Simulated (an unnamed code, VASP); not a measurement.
# HC28N3 in two plane-wave programs

Aim: how closely do two programs agree when they are given the same cell, functional and k mesh? The cell is taken from a series of runs on this material, whose earlier steps may have relaxed, scaled, displaced or heated it; both programs get it as it stands.

Program: the unnamed code. Level of theory: plane waves, with VASP 6.6.1 beside it; HSE06. Results are calculated unless marked as measured.

## Step 1: The structure

The cell holds 32 atoms: 28 C, 3 N and 1 H. Cell: a = 6.186 Å, b = 6.186 Å, c = 6.186 Å, α = 109.5°, β = 109.5°, γ = 109.5°. It derives from C (C (Fd-3m)). Nearest the centre at fractional (0.464, 0.464, 0.464): H32 at 0.51 Å, N30 at 1.64 Å, N29 at 1.64 Å, N31 at 1.65 Å, C28 at 1.89 Å, C5 at 2.35 Å, C2 at 2.35 Å, C6 at 2.35 Å.

## Step 2: unnamed code: single point, HSE06

The unnamed code runs on its default PAW (the set named soft_2) files.

With cell and atoms fixed, the geometry can't cause a difference; cores, projectors, grids and the points listed under the comparison can.

File input.yaml:

```yaml
crystal:
  lattice:
    - [-3.57158176, 3.57158176, 3.57158176]
    - [3.57158176, -3.57158176, 3.57158176]
    - [3.57158176, 3.57158176, -3.57158176]
  atoms:
    - { symbol: C, position: [-0.000656012, -0.000241898, 0.498930435] }
    - { symbol: C, position: [0.00091255, 0.258063596, 0.257368693] }
    - { symbol: C, position: [-0.000655957, 0.49962734, -0.000936853] }
    - { symbol: C, position: [0.001958218, 0.755061677, 0.754365519] }
    - { symbol: C, position: [0.257649733, 0.00132381, 0.257368312] }
    - { symbol: C, position: [0.257649347, 0.258062807, 0.000629701] }
    - { symbol: C, position: [0.242484357, 0.498790418, 0.740879842] }
    - { symbol: C, position: [0.242484048, 0.741574091, 0.498095391] }
    - { symbol: C, position: [0.499212864, -0.000240982, -0.000936503] }
    - { symbol: C, position: [0.498375892, 0.242895449, 0.740877451] }
    - { symbol: C, position: [0.498376537, 0.741574484, 0.242201518] }
    - { symbol: C, position: [0.754649501, 0.002371946, 0.754367765] }
    - { symbol: C, position: [0.741160871, 0.242896299, 0.498094346] }
    - { symbol: C, position: [0.741159901, 0.498790149, 0.242200858] }
    - { symbol: C, position: [0.75464677, 0.755060693, 0.001673584] }
    - { symbol: C, position: [0.005740808, 0.00615312, 0.256286661] }
    - { symbol: C, position: [0.005742556, 0.256984822, 0.00546035] }
    - { symbol: C, position: [-0.005420249, 0.499382259, 0.749963105] }
    - { symbol: C, position: [-0.005420908, 0.750658314, 0.498685942] }
    - { symbol: C, position: [0.256569281, 0.006154195, 0.005460167] }
    - { symbol: C, position: [0.248142538, 0.248555289, 0.740971867] }
    - { symbol: "N", position: [0.223848526, 0.499613952, 0.498919559] }
    - { symbol: C, position: [0.248143831, 0.741667954, 0.24786157] }
    - { symbol: C, position: [0.498969182, -0.005006184, 0.749963464] }
    - { symbol: "N", position: [0.499198944, 0.224262231, 0.49891675] }
    - { symbol: "N", position: [0.499198456, 0.499613436, 0.223565586] }
    - { symbol: C, position: [0.498968682, 0.75065882, -0.005702793] }
    - { symbol: C, position: [0.75024485, -0.005006297, 0.498687837] }
    - { symbol: C, position: [0.741255073, 0.248556444, 0.247860873] }
    - { symbol: C, position: [0.750243375, 0.499381466, -0.005702946] }
    - { symbol: C, position: [0.769075121, 0.769487396, 0.768791197] }
    - { symbol: H, position: [0.546792785, 0.547210884, 0.546503557] }
basis:
  ecutwfc: 420
  xc_grid: 2
hamiltonian:
  xc: hse06
kpoints:
  mp_grid: { grid: [1, 1, 1] }
scf:
  occupations: { method: fermi_dirac, width: 0.01 }
  max_iter: 120
output:
  forces: true
checkpoint:
  read: "../relax.run"
```

Command:

```bash
dft run input.yaml --threads 2 --pin off --max-ram 3768MiB --backend cpu --events-out ev --progress --plain --runs-dir out
```

Numbers of over 12 decimals in the logs are rounded to 6 here.

Log:

```text
Warning: the atoms were moved onto the symmetric positions of the space group found under crystal.symmetry.tolerance 1.0e-5 (fractional; no operation is sought that the atoms, as they stand in a round, miss by more than twice it, and no atom is moved by as much as it), and the run uses the moved positions. Before a round's move an operation carried an atom to 1.17e-4 Å from where it should land, the largest such dist [...]
Warning: checkpoint.read: the run can stay near the saved state's solution: 15 site(s) moved relative to the saved geometry (max |Δs| = 4.664e-2 fractional); the SCF starts from the saved state under `checkpoint.density_extrapolation: transplant`, in force with no word given; its orbitals are not used off its sites. A run without `checkpoint.read` takes nothing of the state. A lower free energy from it at the same positions (and U, V and field ramp, if any) shows a solution that this start missed, and an equal or higher one rules none out (checkpoint.read, Limitations, in the input reference)
[...]
Initial density: read from a saved state, or passed on in memory by an earlier SCF of this step, an earlier step, the calling program or the single point that the run made first, carried with its atoms to this geometry
Initial wavefunctions: pseudopotential atomic-orbital guess
Functional: x = pbe(κ = 0.804, μ = 0.219515), c = pbe(β = 0.066725), warm-up for x = pbe(κ = 0.804, μ = 0.219515) + 0.25 (exact − pbe) at short range (hse, ω = 0.207870 Å⁻¹), c = pbe(β = 0.066725); HSE06 as pw.x's `hse` composes it (authors' and Libxc's form: `xc: wpbeh`)
iter 1 solved again at ethr=2.31e-4 eV; its pass at ethr=1.00e-1 eV (dr2=2.96e-1 eV) is discarded
SCF iter   1: F=—  HF=-8181.680134 eV  |F-HF|=—  |Δ(HF+E_count)|=         —  Δρ=1.78e-2  dr2=2.98e-1  ethr=2.31e-4  ⟨swp⟩=17.0  Hψ=578  notcnv=0
preconditioner: auto → none  [insulator: Δε(μ)=3.371 eV  Ē_g=16.818 eV  σ=0.010 eV  W_gap=1.00  n_scr=54 (ndim 8)  ℏωp=31.1 eV  f_vac=0.000  D(μ)=0.00/eV (n_scr^D=0)]
SCF iter   2: F=—  HF=-8181.619365 eV  |F-HF|=—  |Δ(HF+E_count)|=   6.08e-2  Δρ=7.92e-3  dr2=5.34e-2  ethr=2.31e-4  ⟨swp⟩=5.0  Hψ=255  notcnv=0
SCF iter   3: F=—  HF=-8181.616898 eV  |F-HF|=—  |Δ(HF+E_count)|=   2.47e-3  Δρ=3.47e-3  dr2=1.70e-2  ethr=4.17e-5  ⟨swp⟩=5.0  Hψ=272  notcnv=0
iter 4 solved again at ethr=9.46e-7 eV; its pass at ethr=1.33e-5 eV (dr2=1.21e-3 eV) is discarded
SCF iter   4: F=-8181.614003 eV  HF=-8181.614664 eV  |F-HF|=6.62e-4  |Δ(HF+E_count)|=   2.23e-3  Δρ=9.59e-4  dr2=1.22e-3  ethr=9.46e-7  ⟨swp⟩=2.0  Hψ=426  notcnv=0
SCF 1 stopped early in 4 iterations: F = -8181.614003 eV  dr2 = 1.22e-3
  greatest PAW one-centre occupation: 0.774 electrons in one spin orbital (limit 2), on the N atom at site 25 (counted from 0), in its partial waves of l = 0
Initial density: handed on by an earlier stage of this run
Initial wavefunctions: those handed on with the density
Functional: x = pbe(κ = 0.804, μ = 0.219515) + 0.25 (exact − pbe) at short range (hse, ω = 0.207870 Å⁻¹), c = pbe(β = 0.066725); HSE06 as pw.x's `hse` composes it (authors' and Libxc's form: `xc: wpbeh`)
Exchange kernel: α = 0.2500, screened, ω = 0.2079 Å⁻¹, Wigner–Seitz truncation, v(0) = 558.9497 eV·Å³, q-mesh 1×1×1, nearest image of the exchange supercell L = 6.19 Å, pair-density grid 36×36×36, without the augmentation charges, whose exchange is taken in its separable form (the finest that the files' search goes to)
Frozen-core exchange: fock
SCF iter   1: F=—  HF=-8183.436424 eV  |F-HF|=—  |Δ(HF+E_count)|=         —  Δρ=1.03e-2  dr2=9.59e-2  ethr=9.51e-6  ⟨swp⟩=7.0  Hψ=459  notcnv=0
preconditioner: auto → none  [insulator: Δε(μ)=4.899 eV  Ē_g=19.254 eV  σ=0.010 eV  W_gap=1.00  n_scr=54 (ndim 8)  ℏωp=31.1 eV  f_vac=0.000  D(μ)=0.00/eV (n_scr^D=0)]
SCF iter   2: F=—  HF=-8183.396273 eV  |F-HF|=—  |Δ(HF+E_count)|=   4.02e-2  Δρ=3.42e-3  dr2=1.02e-2  ethr=9.51e-6  ⟨swp⟩=4.0  Hψ=309  notcnv=0
SCF iter   3: F=—  HF=-8183.429090 eV  |F-HF|=—  |Δ(HF+E_count)|=   3.28e-2  Δρ=1.56e-3  dr2=2.71e-3  ethr=6.49e-6  ⟨swp⟩=5.0  Hψ=296  notcnv=0
SCF iter   4: F=—  HF=-8183.428328 eV  |F-HF|=—  |Δ(HF+E_count)|=   7.62e-4  Δρ=3.44e-4  dr2=2.55e-4  ethr=2.09e-6  ⟨swp⟩=4.0  Hψ=238  notcnv=0
SCF iter   5: F=—  HF=-8183.428270 eV  |F-HF|=—  |Δ(HF+E_count)|=   5.81e-5  Δρ=1.47e-4  dr2=6.13e-5  ethr=1.73e-7  ⟨swp⟩=4.0  Hψ=188  notcnv=0
SCF iter   6: F=—  HF=-8183.428733 eV  |F-HF|=—  |Δ(HF+E_count)|=   4.63e-4  Δρ=1.98e-4  dr2=5.63e-5  ethr=1.55e-8  ⟨swp⟩=4.0  Hψ=268  notcnv=0
SCF iter   7: F=-8183.428712 eV  HF=-8183.428715 eV  |F-HF|=3.16e-6  |Δ(HF+E_count)|=   1.75e-5  Δρ=4.79e-5  dr2=4.63e-6  ethr=1.55e-8  ⟨swp⟩=4.0  Hψ=211  notcnv=0
SCF 2 stopped early in 7 iterations: F = -8183.428712 eV  dr2 = 4.63e-6
  Residual-converged pass: ⟨swp⟩=4.0  Hψ=230  notcnv=0  max |occ|·‖R‖ = 5.0e-6 eV (tolerance 6.7e-6 eV)  dr2=4.63e-6  dr2_onsite=6.31e-8  max |Δocc| = 0.0e0
  greatest PAW one-centre occupation: 0.777 electrons in one spin orbital (limit 2), on the N atom at site 25 (counted from 0), in its partial waves of l = 0
hybrid outer 1: dexx = +3.844e-2 eV, tail = 2.10e-5 eV
Exchange kernel: α = 0.2500, screened, ω = 0.2079 Å⁻¹, Wigner–Seitz truncation, v(0) = 558.9497 eV·Å³, q-mesh 1×1×1, nearest image of the exchange supercell L = 6.19 Å, pair-density grid 36×36×36, without the augmentation charges, whose exchange is taken in its separable form (the finest that the files' search goes to)
Frozen-core exchange: fock
SCF iter   1: F=—  HF=-8183.428398 eV  |F-HF|=—  |Δ(HF+E_count)|=         —  Δρ=3.11e-5  dr2=1.09e-6  ethr=8.20e-8  ⟨swp⟩=5.0  Hψ=263  notcnv=0
preconditioner: auto → none  [insulator: Δε(μ)=4.926 eV  Ē_g=19.264 eV  σ=0.010 eV  W_gap=1.00  n_scr=54 (ndim 8)  ℏωp=31.1 eV  f_vac=0.000  D(μ)=0.00/eV (n_scr^D=0)]
SCF iter   2: F=—  HF=-8183.428398 eV  |F-HF|=—  |Δ(HF+E_count)|=   2.66e-7  Δρ=9.01e-6  dr2=7.53e-8  ethr=7.42e-10  ⟨swp⟩=3.0  Hψ=197  notcnv=0
SCF iter   3: F=—  HF=-8183.428398 eV  |F-HF|=—  |Δ(HF+E_count)|=   3.93e-7  Δρ=5.71e-6  dr2=6.05e-8  ethr=2.81e-11  ⟨swp⟩=4.0  Hψ=296  notcnv=0
SCF iter   4: F=-8183.428398 eV  HF=-8183.428398 eV  |F-HF|=6.28e-10  |Δ(HF+E_count)|=   1.92e-8  Δρ=7.02e-7  dr2=1.41e-9  ethr=2.81e-11  ⟨swp⟩=3.0  Hψ=199  notcnv=0
SCF 3 converged in 4 iterations: F = -8183.428398 eV  dr2 = 1.41e-9
  Residual-converged pass: ⟨swp⟩=3.0  Hψ=167  notcnv=0  max |occ|·‖R‖ = 1.6e-6 eV (tolerance 1.8e-6 eV)  dr2=1.41e-9  dr2_onsite=2.19e-11  max |Δocc| = 0.0e0
  greatest PAW one-centre occupation: 0.777 electrons in one spin orbital (limit 2), on the N atom at site 21 (counted from 0), in its partial waves of l = 0
hybrid outer 2: dexx = +4.422e-7 eV, tail = 3.54e-9 eV, Δε = 9.23e-4 eV (about 1.45e-5 eV left of the loop's levels), ΔF = 1.58e-3 eV/Å (tail 1.27e-4)
hybrid SCF converged: 2 outer / 11 inner (+4 warm-up), last move |dexx| = 4.42e-7 eV, tail = 3.54e-9 eV
Stability not checked: this state was not tested for a lower state beside it, because the functional holds exact exchange (a hybrid, or Hartree-Fock), whose exchange loop this test does not read (fock_operator; see scf.lower_state_search)
Free energy (F): -8183.428398 eV
Frozen-core exchange: fock
Harris-Foulkes:  -8183.428398 eV  (|F-HF|=6.28e-10)
Internal energy: -8183.428398 eV  (E = F + TS)
E sigma→0 (E₀):  -8183.428398 eV
Fermi energy:    15.148756 eV
--- Per-component energies (eV) ---
  E_band       = 288.628767
  E_kinetic    = 2995.973920
  E_local      = -2315.156270  (includes V_loc(G=0)·N_el)
  E_nonlocal   = 863.715629
  E_hartree    = 553.406483
  E_xc         = -1254.090251
  E_vxc        = -1545.651658  (∫ρ·V_xc dr)
  E_exx        = -298.782305  (= α·E_x^exact, valence–valence)
  E_paw        = -3157.725392  (= ΣΔE_a)
  E_vpaw       = -219.500878  (= ΣTr[D̂ρ^β])
  E_aug_tail   = -0.000364  (compensation charges beyond the density's cutoff)
  E_ewald      = -5570.221296
  E_core_change = -0.548551  (= ΣΔE_core)
  E_smearing   = -0.000000  (= −TS)
  E_closure    = 0.000001  (closes the sum)
  Σ components = -8183.428398   (vs F -8183.428398, Δ=0.00e0)
--- Forces (eV/Å), atoms counted from 1 ---
  atom   1  C      0.01039344     0.01039344     0.04866436
  atom   2  C     -0.06276867    -0.09897522    -0.09897522
  atom   3  C      0.01039344     0.04866436     0.01039344
  atom   4  C      0.17726954    -0.11370074    -0.11370074
  atom   5  C     -0.09897522    -0.06276867    -0.09897522
  atom   6  C     -0.09897522    -0.09897522    -0.06276867
  atom   7  C      0.01971769     0.05604967    -0.03139532
  atom   8  C      0.01971769    -0.03139532     0.05604967
  atom   9  C      0.04866436     0.01039344     0.01039344
  atom  10  C      0.05604967     0.01971769    -0.03139532
  atom  11  C      0.05604967    -0.03139532     0.01971769
  atom  12  C     -0.11370074     0.17726954    -0.11370074
  atom  13  C     -0.03139532     0.01971769     0.05604967
  atom  14  C     -0.03139532     0.05604967     0.01971769
  atom  15  C     -0.11370074    -0.11370074     0.17726954
  atom  16  C      0.17838274     0.17838274    -0.01379953
  atom  17  C      0.17838274    -0.01379953     0.17838274
  atom  18  C      0.03132550    -0.06453489     0.00560262
  atom  19  C      0.03132550     0.00560262    -0.06453489
  atom  20  C     -0.01379953     0.17838274     0.17838274
  atom  21  C      0.00248512     0.00248512    -0.00598051
  atom  22  N     -0.09124247    -0.05091218    -0.05091218
  atom  23  C      0.00248512    -0.00598051     0.00248512
  atom  24  C     -0.06453489     0.03132550     0.00560262
  atom  25  N     -0.05091218    -0.09124247    -0.05091218
  atom  26  N     -0.05091218    -0.05091218    -0.09124247
  atom  27  C     -0.06453489     0.00560262     0.03132550
  atom  28  C      0.00560262     0.03132550    -0.06453489
  atom  29  C     -0.00598051     0.00248512     0.00248512
  atom  30  C      0.00560262    -0.06453489     0.03132550
  atom  31  C     -2.81345298    -2.81345298    -2.81345298
  atom  32  H      2.87244949     2.87244949     2.87244949
  max |Σ_I F_I| component: 1.61e-5 eV/Å
--- Band table (eV) ---
  k-point 0: bands = ["-11.8876", "-9.3430", "-9.3430", "-7.5713", "-6.7547", "-6.7547", "-6.6875", "-6.6271", "-6.6271", "-6.4543", "-6.3102", "-6.3102", "-5.3569", "-2.6208", "-2.6208", "-2.2167", "-2.2167", "-1.9256", "-0.7059", "1.6397", "1.6764", "1.6764", "1.7987", "2.0334", "2.0334", "2.2976", "2.2976", "2.3012", "2.6322", "2.6322", "3.1817", "3.1817", "3.3076", "3.4445", "3.5644", "3.5644", "3.8454", "3.9037" [...]
  guard bands above this table: 30 of the run's 96 bands. The solve was not asked for them (output.publish_guard_bands: true or output.eigenvalues: true publishes all)
```

Wall time 10 s (2 threads of Arm Neoverse V1, shared host); peak memory 0.53 GiB.

The column dr2 measures how far the density is from self-consistency, as an energy; F and HF (Harris–Foulkes) agree once it is small.

(Part 1 of 2 ends here.)

[Lines on the potential files, build, host, timing and source positions are cut from VASP's logs without a mark.]

[Logs are printed without paths, hosts, clocks, repeated set-up lines and the standing remarks that a program may print on its own settings, such as how far it seeks lower states.]

[Hosts, paths, dates, database ids (printed as entryN), source tags and the programs' standing remarks are cut or masked in the printed files.]

[VASP runs that did not converge can be left out without a line of their own.]
